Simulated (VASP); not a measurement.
# TiSb2 (I4/mcm) in VASP: notebook

TiSb2 is run at these levels: r2SCAN; tasks: single point.

All numbers are computed with VASP 6.6.1; they aren't measurements. Logs are shortened: lines on timing, memory, paths and dates and some standing lists are left out, and cuts for length are marked.

## (1) The cell of the first run

It takes space group I4/mcm (No. 140, tetragonal). The conventional cell has a = 6.873 Å, b = 6.873 Å, c = 6.058 Å, α = 90.00°, β = 90.00°, γ = 90.00°. Ti (site symmetry 422) has 8 Sb at 3.02 Å and 2 Ti at 3.03 Å within 4.0 Å. Within 3.9 Å of Sb (site symmetry m2m) lie 11 Sb at 2.94 to 3.70 Å and 4 Ti at 3.02 Å.

## (2) Single point, r2SCAN (23.85 Å³/atom)

POSCAR reads:

```
TiSb2
1.0
   -3.4365951496      3.4365951496      3.0289048552
    3.4365951496     -3.4365951496      3.0289048552
    3.4365951496      3.4365951496     -3.0289048552
Ti Sb
2 4
Direct
    0.2500000000      0.2500000000      0.0000000000
    0.7500000000      0.7500000000      0.0000000000
    0.6511486539      0.1511486539      0.8022973077
    0.1511486539      0.3488513461      0.5000000000
    0.3488513461      0.8488513461      0.1977026923
    0.8488513461      0.6511486539      0.5000000000
```

INCAR.step1 reads:

```
ALGO = Normal
EDIFF = 1E-4
ENCUT = 520
GGA = PE
ISMEAR = 0
LASPH = True
LCHARG = False
LREAL = False
LWAVE = True
NBANDS = 31
NELM = 80
PREC = Accurate
SIGMA = 0.1
```

INCAR.step2 reads:

```
ALGO = Normal
EDIFF = 1E-6
ENCUT = 520
ISIF = 2
ISMEAR = 0
ISTART = 1
LASPH = True
LCHARG = False
LMIXTAU = True
LREAL = False
LWAVE = False
METAGGA = R2SCAN
NBANDS = 31
NELM = 80
PREC = Accurate
SIGMA = 0.1
```

KPOINTS reads:

```
k-points
0
Gamma
  8 8 8
```

Potentials or basis: VASP PAW PBE potentials, release 64 (Ti_sv, Sb).

Started as:

```bash
$ cat potpaw_PBE.64/Ti_sv/POTCAR potpaw_PBE.64/Sb/POTCAR > POTCAR
$ cp INCAR.step1 INCAR
$ mpirun -np 1 vasp_std > vasp.out
$ cp INCAR.step2 INCAR
$ mpirun -np 1 vasp_std > vasp.out
```

OUTCAR:

```text
EDIFF = 1E-6
   ENCUT = 520
   ISIF = 2
   ISMEAR = 0
   ISTART = 1
   LASPH = True
   LREAL = False
   METAGGA = R2SCAN
   NELM = 80
   PREC = Accurate

 ion  position               nearest neighbor table
   1  0.250  0.250  0.000-   6 3.02   4 3.02   4 3.02   6 3.02   5 3.02   3 3.02   5 3.02   3 3.02

   2  0.750  0.750  0.000-   4 3.02   6 3.02   6 3.02   4 3.02   3 3.02   5 3.02   3 3.02   5 3.02

   3  0.651  0.151  0.802-   5 2.94   2 3.02   1 3.02   2 3.02   1 3.02   5 3.59   5 3.59   6 3.67
                             4 3.67   4 3.67   6 3.67   6 3.70   4 3.70   4 3.70   6 3.70
   4  0.151  0.349  0.500-   6 2.94   1 3.02   2 3.02   1 3.02   2 3.02   6 3.59   6 3.59   5 3.67
                             3 3.67   3 3.67   5 3.67   3 3.70   5 3.70   3 3.70   5 3.70
   5  0.349  0.849  0.198-   3 2.94   1 3.02   2 3.02   1 3.02   2 3.02   3 3.59   3 3.59   6 3.67
                             4 3.67   6 3.67   4 3.67   6 3.70   4 3.70   6 3.70   4 3.70
   6  0.849  0.651  0.500-   4 2.94   2 3.02   1 3.02   2 3.02   1 3.02   4 3.59   4 3.59   5 3.67
                             3 3.67   3 3.67   5 3.67   3 3.70   5 3.70   5 3.70   3 3.70

  LATTYP: Found a body centered tetragonal cell.
 ALAT       =     6.8731902992
 C/A-ratio  =     0.8813679597

  Lattice vectors:

 A1 = (  -3.4365951496,   3.4365951496,   3.0289048552)
 A2 = (   3.4365951496,  -3.4365951496,   3.0289048552)
 A3 = (   3.4365951496,   3.4365951496,  -3.0289048552)

Analysis of symmetry for initial positions (statically):
=====================================================================
 Subroutine PRICEL returns:
 Original cell was already a primitive cell.

 Routine SETGRP: Setting up the symmetry group for a
 body centered tetragonal supercell.

 Subroutine GETGRP returns: Found 16 space group operations
 (whereof  8 operations were pure point group operations)
 out of a pool of 16 trial point group operations.

The static configuration has the point symmetry C_4h.
 The point group associated with its full space group is D_4h.

Analysis of symmetry for dynamics (positions and initial velocities):
=====================================================================
 Subroutine PRICEL returns:
 Original cell was already a primitive cell.

 Routine SETGRP: Setting up the symmetry group for a
 body centered tetragonal supercell.

 Subroutine GETGRP returns: Found 16 space group operations
 (whereof  8 operations were pure point group operations)
 out of a pool of 16 trial point group operations.

The dynamic configuration has the point symmetry C_4h.
 The point group associated with its full space group is D_4h.

 Subroutine INISYM returns: Found 16 space group operations
 (whereof  8 operations are pure point group operations),
 and found     1 'primitive' translations

----------------------------------------------------------------------------------------

                                     Primitive cell

  volume of cell :     143.0877

  direct lattice vectors                    reciprocal lattice vectors
    -3.436595150  3.436595150  3.028904855     0.000000000  0.145492843  0.165076166
     3.436595150 -3.436595150  3.028904855     0.145492843  0.000000000  0.165076166
     3.436595150  3.436595150 -3.028904855     0.145492843  0.145492843  0.000000000

  length of vectors
     5.726660202  5.726660202  5.726660202     0.220041605  0.220041605  0.205757952

  position of ions in fractional coordinates (direct lattice)
     0.250000000  0.250000000  0.000000000
     0.750000000  0.750000000  0.000000000
     0.651148654  0.151148654  0.802297308
     0.151148654  0.348851346  0.500000000
     0.348851346  0.848851346  0.197702692
     0.848851346  0.651148654  0.500000000

  ion indices of the primitive-cell ions
   primitive index   ion index
                 1           1
                 2           2
                 3           3
                 4           4
                 5           5
                 6           6

----------------------------------------------------------------------------------------

 KPOINTS: k-points

Automatic generation of k-mesh.
 Grid dimensions read from file:
 generate k-points for:    8    8    8

 Generating k-lattice:

  Cartesian coordinates                     Fractional coordinates (reciprocal lattice)
     0.000000000  0.018186605  0.020634521     0.125000000  0.000000000  0.000000000
     0.018186605  0.000000000  0.020634521     0.000000000  0.125000000  0.000000000
     0.018186605  0.018186605  0.000000000     0.000000000  0.000000000  0.125000000

  Length of vectors
     0.027505201  0.027505201  0.025719744

  Shift w.r.t. Gamma in fractional coordinates (k-lattice)
     0.000000000  0.000000000  0.000000000

 Subroutine IBZKPT returns following result:
 ===========================================

 Found     59 irreducible k-points:

 Following reciprocal coordinates:
            Coordinates               Weight
  0.000000  0.000000  0.000000      1.000000
  0.125000  0.000000 -0.000000      8.000000
  0.250000  0.000000 -0.000000      8.000000
  0.375000  0.000000 -0.000000      8.000000
  0.500000  0.000000 -0.000000      4.000000
  0.125000  0.125000 -0.000000      8.000000
[... 16 lines left out ...]
  0.250000  0.125000  0.125000     16.000000
  0.375000  0.125000  0.125000      8.000000
 [... further k-points ...]
   k-points           NKPTS =     59   k-points in BZ     NKDIM =     59   number of bands    NBANDS=     31
   number of dos      NEDOS =    301   number of ions     NIONS =      6
   total plane-waves  NPLWV = 110592
   dimension x,y,z NGX =    48 NGY =   48 NGZ =   48
   dimension x,y,z NGXF=    96 NGYF=   96 NGZF=   96
   ions per type =               2   4
   NGX,Y,Z   is equivalent  to a cutoff of  13.93, 13.93, 13.93 a.u.
   NGXF,Y,Z  is equivalent  to a cutoff of  27.87, 27.87, 27.87 a.u.
 SYSTEM =  unknown system
   PREC   = accura    normal or accurate (medium, high low for compatibility)
   ISTART =      1    job   : 0-new  1-cont  2-samecut
   ICHARG =      0    charge: 1-file 2-atom 10-const
   ISPIN  =      1    spin polarized calculation?
   LNONCOLLINEAR =      F non collinear calculations
   LSORBIT =      F    spin-orbit coupling
   LASPH  =      T    aspherical Exc in radial PAW
   ENCUT  =  520.0 eV  38.22 Ry    6.18 a.u.  10.65 10.65 10.65*2*pi/ulx,y,z
   NELM   =     80;   NELMIN=  2; NELMDL=  0     # of ELM steps
   EDIFF  = 0.1E-05   stopping-criterion for ELM
   LREAL  =      F    real-space projection
   EDIFFG = 0.1E-04   stopping-criterion for IOM
   NSW    =      0    number of steps for IOM
   IBRION =     -1    ionic relax: 0-MD 1-quasi-New 2-CG
   NFREE  =      0    steps in history (QN), initial steepest desc. (CG)
   ISIF   =      2    stress and relaxation
   ISYM   =      2    0-nonsym 1-usesym 2-fastsym
   POTIM  = 0.5000    time-step for ionic-motion
   TEBEG  =    0.0;   TEEND  =   0.0 temperature during run
   PSTRESS=    0.0 pullay stress
   NELECT =      44.0000    total number of electrons
   NUPDOWN=      -1.0000    fix difference up-down
   EMIN   =  10.00;   EMAX   =-10.00  energy-range for DOS
   EFERMI =   0.00;   METHOD = LEGACY
   ISMEAR =     0;   SIGMA  =   0.10  broadening in eV -4-tet -1-fermi 0-gaus
   EFERMI_NEDOS =   21; number of points for ismear=-14 and -15
   IALGO  =     38    algorithm
   IMIX   =      4    mixing-type and parameters
     AMIX     =   0.40;   BMIX     =  1.00
     AMIX_MAG =   1.60;   BMIX_MAG =  1.00
  volume/ion in A,a.u.               =      23.85       160.93
  Fermi-wavevector in a.u.,A,eV,Ry     =   1.104990  2.088128 16.612747  1.221002
  Thomas-Fermi vector in A             =   2.241471
   LORBIT       =      0    0 simple, 1 ext, 2 COOP (PROOUT), +10 PAW based schemes
   METAGGA = R2SCAN    functional components
   LHFCALC =     F    Hartree Fock is set to
   AEXX    =    0.0000 exact exchange contribution
   IVDW    =     0    specifies the selected vdW correction
   LEPSILON=     F    determine dielectric tensor
   LRPA    =     F    only Hartree local field effects (RPA)
 non-spin polarized calculation
 Gauss-broadening in eV      SIGMA  =   0.10
  energy-cutoff  :      520.00
  volume of cell :      143.09
 maximum number of plane-waves:      3868
 NGX is ok and might be reduce to    48
   NGX = 21   NGY = 21   NGZ = 21

 number of electron      43.9999997 magnetization

 Free energy of the ion-electron system (eV)
  ---------------------------------------------------
  ext. energy  EPLUGINS =         0.00000000
  ---------------------------------------------------
  free energy    TOTEN  =      -130.92032429 eV

  energy without entropy =     -130.91357175  energy(sigma->0) =     -130.91694802

 E-fermi :   8.3599     XC(G=0): -11.0979

 val. band max:        8.2969288059   @ k =  -0.3750  -0.3750   0.2500
 cond. band min:       8.3698121727   @ k =   0.3750   0.2500   0.1250
 fundamental gap:      0.0728833668
 Fermi energy:         8.3599472054

 k-point     1 :       0.0000    0.0000    0.0000
  band No.  band energies     occupation
      1     -51.3492      2.00000
      2     -51.3227      2.00000
      3     -26.6144      2.00000
      4     -26.6008      2.00000
      5     -26.6008      2.00000
      6     -26.5735      2.00000
[... 23 lines left out ...]
     30      10.5888      0.00000
     31      11.6486      0.00000

 k-point     2 :       0.1250    0.0000   -0.0000
  band No.  band energies     occupation
      1     -51.3482      2.00000
      2     -51.3237      2.00000
      3     -26.6049      2.00000
      4     -26.5998      2.00000
      5     -26.5998      2.00000
      6     -26.5746      2.00000
[... 23 lines left out ...]
     30      10.5750      0.00000
     31      11.1410      0.00000

 k-point     3 :       0.2500    0.0000   -0.0000
  band No.  band energies     occupation
      1     -51.3453      2.00000
      2     -51.3266      2.00000
      3     -26.5969      2.00000
      4     -26.5969      2.00000
      5     -26.5778      2.00000
      6     -26.5776      2.00000
[... 23 lines left out ...]
     30      10.4653      0.00000
     31      10.6671      0.00000

 k-point     4 :       0.3750    0.0000   -0.0000
  band No.  band energies     occupation
      1     -51.3410      2.00000
      2     -51.3309      2.00000
      3     -26.5926      2.00000
      4     -26.5925      2.00000
      5     -26.5821      2.00000
      6     -26.5821      2.00000
[... 23 lines left out ...]
     30      10.5079      0.00000
     31      11.0660      0.00000

 k-point     5 :       0.5000    0.0000   -0.0000
  band No.  band energies     occupation
      1     -51.3359      2.00000
      2     -51.3359      2.00000
      3     -26.5874      2.00000
      4     -26.5874      2.00000
      5     -26.5873      2.00000
      6     -26.5873      2.00000
[... 23 lines left out ...]
     30      10.4336      0.00000
     31      11.3601      0.00000
[... 542 lines left out ...]
     30      11.2540      0.00000
     31      11.3472      0.00000

 k-point    22 :       0.1250    0.1250    0.1250
  band No.  band energies     occupation
      1     -51.3453      2.00000
      2     -51.3266      2.00000
      3     -26.5977      2.00000
      4     -26.5965      2.00000
      5     -26.5780      2.00000
      6     -26.5779      2.00000
[... 23 lines left out ...]
     30      10.6063      0.00000
     31      10.7458      0.00000

 k-point    23 :       0.2500    0.1250    0.1250
  band No.  band energies     occupation
      1     -51.3410      2.00000
      2     -51.3309      2.00000
      3     -26.5934      2.00000
      4     -26.5919      2.00000
      5     -26.5828      2.00000
      6     -26.5812      2.00000
[... 23 lines left out ...]
     30      10.5574      0.00000
     31      10.8697      0.00000

 k-point    24 :       0.3750    0.1250    0.1250
  band No.  band energies     occupation
      1     -51.3359      2.00000
      2     -51.3359      2.00000
      3     -26.5882      2.00000
      4     -26.5882      2.00000
      5     -26.5865      2.00000
      6     -26.5865      2.00000
[... 23 lines left out ...]
     30      10.4254      0.00000
     31      11.0591      0.00000

 [... further k-points ...]

------------------------ aborting loop because EDIFF is reached ----------------------------------------

  FORCE on cell =-STRESS in cart. coord.  units (eV):
  Direction    XX          YY          ZZ          XY          YZ          ZX
  --------------------------------------------------------------------------------------
  -------------------------------------------------------------------------------------
  Total       -6.2505216     -6.2505216     -6.3437958      0.0000000      0.0000000      0.0000000
  in kB      -69.9881441    -69.9881441    -71.0325504      0.0000000      0.0000000      0.0000000
  external PRESSURE =     -70.3362796 kB  Pullay stress =       0.0000000 kB

 VOLUME and BASIS-vectors are now :
 -----------------------------------------------------------------------------
  energy-cutoff  :      520.00
  volume of cell :      143.09
      direct lattice vectors                 reciprocal lattice vectors
    -3.436595150  3.436595150  3.028904855     0.000000000  0.145492843  0.165076166
     3.436595150 -3.436595150  3.028904855     0.145492843  0.000000000  0.165076166
     3.436595150  3.436595150 -3.028904855     0.145492843  0.145492843  0.000000000

 POSITION                                       TOTAL-FORCE (eV/Angst)
 -----------------------------------------------------------------------------------
      0.00000      0.00000      1.51445        -0.000000      0.000000      0.000000
      0.00000      0.00000      4.54336        -0.000000      0.000000      0.000000
      1.03887      4.47547      0.00000        -0.001732     -0.001732     -0.000000
      2.39772      1.03887      0.00000         0.001732     -0.001732      0.000000
      2.39772     -1.03887      3.02890         0.001732      0.001732      0.000000
      1.03887      2.39772      3.02890        -0.001732      0.001732      0.000000
 -----------------------------------------------------------------------------------
    total drift:                               -0.000000      0.000000     -0.000000

  FREE ENERGIE OF THE ION-ELECTRON SYSTEM (eV)
  ---------------------------------------------------
  free  energy   TOTEN  =      -130.9203242938 eV

  energy  without entropy=     -130.9135717475  energy(sigma->0) =     -130.91694802
```

Wall time 12 min (1 thread of Intel Xeon Platinum 8488C (Sapphire Rapids), shared host); peak memory 0.49 GiB.

Results:

```
Free energy            : -130.9203 eV
Pressure               : -7.0 GPa
Band gap on the k mesh : zero (bands 22 and 23 overlap by 0.50 eV)
```

Forces in eV/Å, atoms in the order of the input:
```
Ti   0.000  0.000  0.000
Ti   0.000  0.000  0.000
Sb  -0.002 -0.002  0.000
Sb   0.002 -0.002  0.000
Sb   0.002  0.002  0.000
Sb  -0.002  0.002  0.000
```

Stress tensor (GPa, compression positive):
```
-7.00  0.00  0.00
 0.00 -7.00  0.00
 0.00  0.00 -7.10
```

Levels at points of the mesh, in eV from the Fermi level:
```
           k point  band 18  band 19  band 20  band 21  band 22  band 23  band 24  band 25  band 26  band 27
(0.00, 0.00, 0.00)    -2.83    -2.83    -2.67    -1.49    -0.84     0.43     0.84     1.38     1.38     1.68
(0.50, 0.00, 0.00)    -1.96    -1.19    -1.19    -0.64    -0.64     0.52     0.52     0.89     0.89     1.74
(0.50, 0.50, 0.00)    -2.47    -2.34    -1.98    -0.64    -0.57     0.30     0.73     0.89     1.69     1.74
(0.50, 0.50, 0.50)    -1.81    -1.03    -0.48    -0.34     0.51     0.51     0.61     0.76     1.92     1.92
```

Caveat: the cell stands under tension; the PAW data sets were made with another functional, which shifts forces and pressure a little; spin-orbit coupling is left out, which moves the levels of the heavy elements.

(Part 1 of 2 ends here.)
